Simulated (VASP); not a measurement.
# IrRu (P-6m2) in VASP: notebook

Runs on IrRu. Level: r2SCAN. Tasks: single point.

Everything below comes from runs of VASP 6.6.1. Logs are shortened: lines on timing, memory, paths and dates and some standing lists are left out, and cuts for length are marked.

### Step 1. The cell of the first run

It takes space group P-6m2 (No. 187, hexagonal). The conventional cell has a = 2.725 Å, b = 2.725 Å, c = 4.331 Å, α = 90.00°, β = 90.00°, γ = 120.00°. Ru (site symmetry -6m2) has 6 Ir at 2.68 Å and 6 Ru at 2.72 Å within 3.5 Å. Ir (site symmetry -6m2) has 6 Ru at 2.68 Å and 6 Ir at 2.72 Å within 3.5 Å.

### Step 2. Single point, r2SCAN

POSCAR reads:

```
IrRu
1.0
    2.7249110840      0.0000000000      0.0000000000
   -1.3624555420      2.3598422218      0.0000000000
    0.0000000000      0.0000000000      4.3306976446
Ru Ir
1 1
Direct
    0.6666666667      0.3333333333      0.0000000000
    0.0000000000      0.0000000000      0.5000000000
```

INCAR.step1 reads:

```
ALGO = Normal
EDIFF = 1E-4
ENCUT = 520
GGA = PE
ISMEAR = -1
LASPH = True
LCHARG = False
LREAL = False
LWAVE = True
NBANDS = 18
NELM = 80
PREC = Accurate
SIGMA = 0.1
```

INCAR.step2 reads:

```
ALGO = Normal
EDIFF = 1E-7
ENCUT = 520
ISIF = 2
ISMEAR = -1
ISTART = 1
LASPH = True
LCHARG = False
LMIXTAU = True
LREAL = False
LWAVE = False
METAGGA = R2SCAN
NBANDS = 18
NELM = 80
PREC = Accurate
SIGMA = 0.1
```

KPOINTS reads:

```
k-points
0
Gamma
  12 12 7
```

Potentials or basis: VASP PAW PBE potentials, release 64 (Ru_pv, Ir).

Launch:

```sh
$ cat potpaw_PBE.64/Ru_pv/POTCAR potpaw_PBE.64/Ir/POTCAR > POTCAR
$ cp INCAR.step1 INCAR
$ mpirun -np 1 vasp_std > vasp.out
$ cp INCAR.step2 INCAR
$ mpirun -np 1 vasp_std > vasp.out
```

OUTCAR:

```text
EDIFF = 1E-7
   ENCUT = 520
   ISIF = 2
   ISMEAR = -1
   ISTART = 1
   LASPH = True
   LREAL = False
   METAGGA = R2SCAN
   NELM = 80
   PREC = Accurate

 ion  position               nearest neighbor table
   1  0.667  0.333  0.000-   2 2.68   2 2.68   2 2.68   2 2.68   2 2.68   2 2.68
   2  0.000  0.000  0.500-   1 2.68   1 2.68   1 2.68   1 2.68   1 2.68   1 2.68

  LATTYP: Found a hexagonal cell.
 ALAT       =     2.7249110840
 C/A-ratio  =     1.5892987004

  Lattice vectors:

 A1 = (   2.7249110840,   0.0000000000,   0.0000000000)
 A2 = (  -1.3624555420,   2.3598422218,   0.0000000000)
 A3 = (   0.0000000000,   0.0000000000,   4.3306976446)

Analysis of symmetry for initial positions (statically):
=====================================================================
 Subroutine PRICEL returns:
 Original cell was already a primitive cell.

 Routine SETGRP: Setting up the symmetry group for a
 hexagonal supercell.

 Subroutine GETGRP returns: Found 12 space group operations
 (whereof 12 operations were pure point group operations)
 out of a pool of 24 trial point group operations.

The static configuration has the point symmetry D_3h.

Analysis of symmetry for dynamics (positions and initial velocities):
=====================================================================
 Subroutine PRICEL returns:
 Original cell was already a primitive cell.

 Routine SETGRP: Setting up the symmetry group for a
 hexagonal supercell.

 Subroutine GETGRP returns: Found 12 space group operations
 (whereof 12 operations were pure point group operations)
 out of a pool of 24 trial point group operations.

The dynamic configuration has the point symmetry D_3h.

 Subroutine INISYM returns: Found 12 space group operations
 (whereof 12 operations are pure point group operations),
 and found     1 'primitive' translations

----------------------------------------------------------------------------------------

                                     Primitive cell

  volume of cell :      27.8479

  direct lattice vectors                    reciprocal lattice vectors
     2.724911084  0.000000000  0.000000000     0.366984452  0.211878572  0.000000000
    -1.362455542  2.359842222  0.000000000     0.000000000  0.423757144  0.000000000
     0.000000000  0.000000000  4.330697645     0.000000000  0.000000000  0.230909678

  length of vectors
     2.724911084  2.724911084  4.330697645     0.423757144  0.423757144  0.230909678

  position of ions in fractional coordinates (direct lattice)
     0.666666667  0.333333333  0.000000000
     0.000000000  0.000000000  0.500000000

  ion indices of the primitive-cell ions
   primitive index   ion index
                 1           1
                 2           2

----------------------------------------------------------------------------------------

 KPOINTS: k-points

Automatic generation of k-mesh.
 Grid dimensions read from file:
 generate k-points for:   12   12    7

 Generating k-lattice:

  Cartesian coordinates                     Fractional coordinates (reciprocal lattice)
     0.030582038  0.017656548  0.000000000     0.083333333  0.000000000  0.000000000
     0.000000000  0.035313095  0.000000000     0.000000000  0.083333333  0.000000000
     0.000000000  0.000000000  0.032987097     0.000000000  0.000000000  0.142857143

  Length of vectors
     0.035313095  0.035313095  0.032987097

  Shift w.r.t. Gamma in fractional coordinates (k-lattice)
     0.000000000  0.000000000  0.000000000

 Subroutine IBZKPT returns following result:
 ===========================================

 Found     76 irreducible k-points:

 Following reciprocal coordinates:
            Coordinates               Weight
  0.000000  0.000000  0.000000      1.000000
  0.083333  0.000000  0.000000      6.000000
  0.166667  0.000000  0.000000      6.000000
  0.250000  0.000000  0.000000      6.000000
  0.333333  0.000000  0.000000      6.000000
  0.416667  0.000000  0.000000      6.000000
[... 16 lines left out ...]
  0.250000  0.000000  0.142857     12.000000
  0.333333  0.000000  0.142857     12.000000
 [... further k-points ...]
   k-points           NKPTS =     76   k-points in BZ     NKDIM =     76   number of bands    NBANDS=     18
   number of dos      NEDOS =    301   number of ions     NIONS =      2
   total plane-waves  NPLWV =  12800
   dimension x,y,z NGX =    20 NGY =   20 NGZ =   32
   dimension x,y,z NGXF=    40 NGYF=   40 NGZF=   64
   ions per type =               1   1
   NGX,Y,Z   is equivalent  to a cutoff of  12.20, 12.20, 12.28 a.u.
   NGXF,Y,Z  is equivalent  to a cutoff of  24.40, 24.40, 24.57 a.u.
 SYSTEM =  unknown system
   PREC   = accura    normal or accurate (medium, high low for compatibility)
   ISTART =      1    job   : 0-new  1-cont  2-samecut
   ICHARG =      0    charge: 1-file 2-atom 10-const
   ISPIN  =      1    spin polarized calculation?
   LNONCOLLINEAR =      F non collinear calculations
   LSORBIT =      F    spin-orbit coupling
   LASPH  =      T    aspherical Exc in radial PAW
   ENCUT  =  520.0 eV  38.22 Ry    6.18 a.u.   5.07  5.07  8.05*2*pi/ulx,y,z
   NELM   =     80;   NELMIN=  2; NELMDL=  0     # of ELM steps
   EDIFF  = 0.1E-06   stopping-criterion for ELM
   LREAL  =      F    real-space projection
   EDIFFG = 0.1E-05   stopping-criterion for IOM
   NSW    =      0    number of steps for IOM
   IBRION =     -1    ionic relax: 0-MD 1-quasi-New 2-CG
   NFREE  =      0    steps in history (QN), initial steepest desc. (CG)
   ISIF   =      2    stress and relaxation
   ISYM   =      2    0-nonsym 1-usesym 2-fastsym
   POTIM  = 0.5000    time-step for ionic-motion
   TEBEG  =    0.0;   TEEND  =   0.0 temperature during run
   PSTRESS=    0.0 pullay stress
   NELECT =      23.0000    total number of electrons
   NUPDOWN=      -1.0000    fix difference up-down
   EMIN   =  10.00;   EMAX   =-10.00  energy-range for DOS
   EFERMI =   0.00;   METHOD = LEGACY
   ISMEAR =    -1;   SIGMA  =   0.10  broadening in eV -4-tet -1-fermi 0-gaus
   EFERMI_NEDOS =   21; number of points for ismear=-14 and -15
   IALGO  =     38    algorithm
   IMIX   =      4    mixing-type and parameters
     AMIX     =   0.40;   BMIX     =  1.00
     AMIX_MAG =   1.60;   BMIX_MAG =  1.00
  volume/ion in A,a.u.               =      13.92        93.96
  Fermi-wavevector in a.u.,A,eV,Ry     =   1.535983  2.902587 32.099457  2.359244
  Thomas-Fermi vector in A             =   2.642695
   LORBIT       =      0    0 simple, 1 ext, 2 COOP (PROOUT), +10 PAW based schemes
   METAGGA = R2SCAN    functional components
   LHFCALC =     F    Hartree Fock is set to
   AEXX    =    0.0000 exact exchange contribution
   IVDW    =     0    specifies the selected vdW correction
   LEPSILON=     F    determine dielectric tensor
   LRPA    =     F    only Hartree local field effects (RPA)
 non-spin polarized calculation
  energy-cutoff  :      520.00
  volume of cell :       27.85
 maximum number of plane-waves:       764
   NGX = 11   NGY = 11   NGZ = 17

 number of electron      23.0000006 magnetization

 Free energy of the ion-electron system (eV)
  ---------------------------------------------------
  ext. energy  EPLUGINS =         0.00000000
  ---------------------------------------------------
  free energy    TOTEN  =       -77.88298005 eV

  energy without entropy =      -77.81972382  energy(sigma->0) =      -77.85135193

 E-fermi :  11.5068     XC(G=0): -15.3386

 val. band max:       11.5012325800   @ k =   0.1667   0.0000   0.4286
 cond. band min:      11.5145280614   @ k =   0.2500   0.0833   0.2857
 fundamental gap:      0.0132954814
 Fermi energy:        11.5067920641

 k-point     1 :       0.0000    0.0000    0.0000
  band No.  band energies     occupation
      1     -33.2224      2.00000
      2     -32.7091      2.00000
      3     -32.7091      2.00000
      4       1.0595      2.00000
      5       4.1423      2.00000
      6       7.7767      2.00000
[... 10 lines left out ...]
     17      20.7162      0.00000
     18      26.7661      0.00000

 k-point     2 :       0.0833    0.0000    0.0000
  band No.  band energies     occupation
      1     -33.2161      2.00000
      2     -32.7608      2.00000
      3     -32.7210      2.00000
      4       1.3432      2.00000
      5       4.3476      2.00000
      6       7.4258      2.00000
[... 10 lines left out ...]
     17      20.6779      0.00000
     18      27.2253      0.00000

 k-point     3 :       0.1667    0.0000    0.0000
  band No.  band energies     occupation
      1     -33.1990      2.00000
      2     -32.9005      2.00000
      3     -32.7536      2.00000
      4       2.1313      2.00000
      5       4.8367      2.00000
      6       6.9065      2.00000
[... 10 lines left out ...]
     17      20.5547      0.00000
     18      27.7194      0.00000

 k-point     4 :       0.2500    0.0000    0.0000
  band No.  band energies     occupation
      1     -33.1754      2.00000
      2     -33.0882      2.00000
      3     -32.7978      2.00000
      4       3.1790      2.00000
      5       5.1192      2.00000
      6       6.6797      2.00000
[... 10 lines left out ...]
     17      20.3939      0.00000
     18      25.4485      0.00000

 k-point     5 :       0.3333    0.0000    0.0000
  band No.  band energies     occupation
      1     -33.2724      2.00000
      2     -33.1518      2.00000
      3     -32.8417      2.00000
      4       3.8977      2.00000
      5       5.0371      2.00000
      6       5.7184      2.00000
[... 10 lines left out ...]
     17      20.5182      0.00000
     18      22.2815      0.00000

 k-point     6 :       0.4167    0.0000    0.0000
  band No.  band energies     occupation
      1     -33.4049      2.00000
      2     -33.1344      2.00000
      3     -32.8737      2.00000
      4       3.9366      2.00000
      5       5.0526      2.00000
      6       5.1172      2.00000
[... 307 lines left out ...]
 k-point    21 :       0.0833    0.0000    0.1429
  band No.  band energies     occupation
      1     -33.2200      2.00000
      2     -32.7608      2.00000
      3     -32.7212      2.00000
      4       1.5469      2.00000
      5       4.4422      2.00000
      6       7.3992      2.00000
[... 10 lines left out ...]
     17      21.8171      0.00000
     18      26.8052      0.00000

 k-point    22 :       0.1667    0.0000    0.1429
  band No.  band energies     occupation
      1     -33.2019      2.00000
      2     -32.9003      2.00000
      3     -32.7538      2.00000
      4       2.3150      2.00000
      5       4.9417      2.00000
      6       6.9181      2.00000
[... 10 lines left out ...]
     17      21.8420      0.00000
     18      27.5692      0.00000

 k-point    23 :       0.2500    0.0000    0.1429
  band No.  band energies     occupation
      1     -33.1772      2.00000
      2     -33.0875      2.00000
      3     -32.7980      2.00000
      4       3.2947      2.00000
      5       5.2244      2.00000
      6       6.5327      2.00000
[... 10 lines left out ...]
     17      21.9807      0.00000
     18      25.6940      0.00000

 k-point    24 :       0.3333    0.0000    0.1429
  band No.  band energies     occupation
      1     -33.2715      2.00000
      2     -33.1522      2.00000
      3     -32.8420      2.00000
      4       3.8765      2.00000
      5       5.0283      2.00000
      6       5.9699      2.00000
[... 10 lines left out ...]
     17      21.9381      0.00000
     18      23.2846      0.00000

 [... further k-points ...]
[... 5 lines left out ...]
  --------------------------------------------------------------------------------------
  -------------------------------------------------------------------------------------
  Total        0.0507251      0.0507251      0.1017275      0.0000000      0.0000000      0.0000000
  in kB        2.9183698      2.9183698      5.8526954      0.0000000      0.0000000      0.0000000
  external PRESSURE =       3.8964784 kB  Pullay stress =       0.0000000 kB

 VOLUME and BASIS-vectors are now :
 -----------------------------------------------------------------------------
  energy-cutoff  :      520.00
  volume of cell :       27.85
      direct lattice vectors                 reciprocal lattice vectors
     2.724911084  0.000000000  0.000000000     0.366984452  0.211878572  0.000000000
    -1.362455542  2.359842222  0.000000000     0.000000000  0.423757144  0.000000000
     0.000000000  0.000000000  4.330697645     0.000000000  0.000000000  0.230909678

 POSITION                                       TOTAL-FORCE (eV/Angst)
 -----------------------------------------------------------------------------------
      1.36246      0.78661      0.00000        -0.000000      0.000000      0.000000
      0.00000      0.00000      2.16535         0.000000      0.000000      0.000000
 -----------------------------------------------------------------------------------
    total drift:                               -0.000000      0.000000      0.000000

  FREE ENERGIE OF THE ION-ELECTRON SYSTEM (eV)
  ---------------------------------------------------
  free  energy   TOTEN  =       -77.8829800510 eV

  energy  without entropy=      -77.8197238158  energy(sigma->0) =      -77.85135193
```

Wall time 70 s (1 thread of Intel Xeon 6975P-C (Granite Rapids), shared host); peak memory 0.17 GiB.

Results:

```
Free energy            : -77.8830 eV
Pressure               : 0.4 GPa
Band gap on the k mesh : zero (an odd number of electrons rules out a gap without spin polarisation)
```

Stress tensor (GPa, compression positive):
```
0.29 0.00 0.00
0.00 0.29 0.00
0.00 0.00 0.59
```

Levels at points of the mesh, in eV from the Fermi level:
```tsv
k point	band 9	band 10	band 11	band 12	band 13	band 14
(0.00, 0.00, 0.00)	-2.44	-2.44	-2.18	-2.18	0.24	0.68
(0.50, 0.00, 0.00)	-2.84	-2.35	0.86	1.44	1.48	3.47
```

Caveat: an empty level that is flat over the whole mesh marks a ghost state of the potentials, not a band; the PAW data sets were made with another functional, which shifts forces and pressure a little; spin-orbit coupling is left out, which moves the levels of the heavy elements.

(Part 1 of 2 ends here.)
